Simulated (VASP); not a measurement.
## LiCe3: equation of state with PBE

The system is LiCe3.

```
CELL_PARAMETERS angstrom
4.73787 0.00000 0.00000
0.00000 4.73787 0.00000
0.00000 0.00000 4.73787
ATOMIC_POSITIONS crystal
Ce 0.50000 0.00000 0.50000
Ce 0.00000 0.50000 0.50000
Ce 0.50000 0.50000 0.00000
Li 0.00000 0.00000 0.00000
```

The cell comes from a database or a generator and needn't be the stable form of this composition.

```json
{
 "Program": "VASP 6.6.1",
 "Task": "equation of state",
 "Functional": "PBE",
 "Potentials or basis": "VASP PAW PBE potentials, release 64 (Ce, Li_sv)",
 "Cutoff": "520 eV",
 "k mesh": "6 × 6 × 6",
 "Occupations": "fermi-dirac, width 0.05 eV",
 "Spin": "collinear spin, ferromagnetic start",
 "Starting moments": "[1.0, 1.0, 1.0, 0.0] μB"
}
```

| Quantity | Value |
| --- | --- |
| Equilibrium volume | 26.74 Å³/atom |
| Bulk modulus | 20 GPa |
| Pressure derivative of the bulk modulus | 3.5 |

Energy against volume, from the lowest point:
```
volume (Å³/atom)  energy (meV/atom)
          24.993               7.87
          25.525               3.66
          26.056               1.07
          26.588               0.00
          27.120               0.29
          27.652               1.81
          28.184               4.50
```

All runs of the series together: 31 min on 1 thread of Intel(R) Xeon(R) Platinum 8488C (Sapphire Rapids), with other jobs on the host.

Caveat: the cutoff is under 1.25 times the usual one of these potentials, so pressure, stress and relaxed cells hold a basis-set (Pulay) error; the magnetic or orbital state may not be the lowest; without U or exact exchange the f levels are misplaced, which can close gaps and shift moments and volumes. The state reached can hang on the start; a lower one may exist.
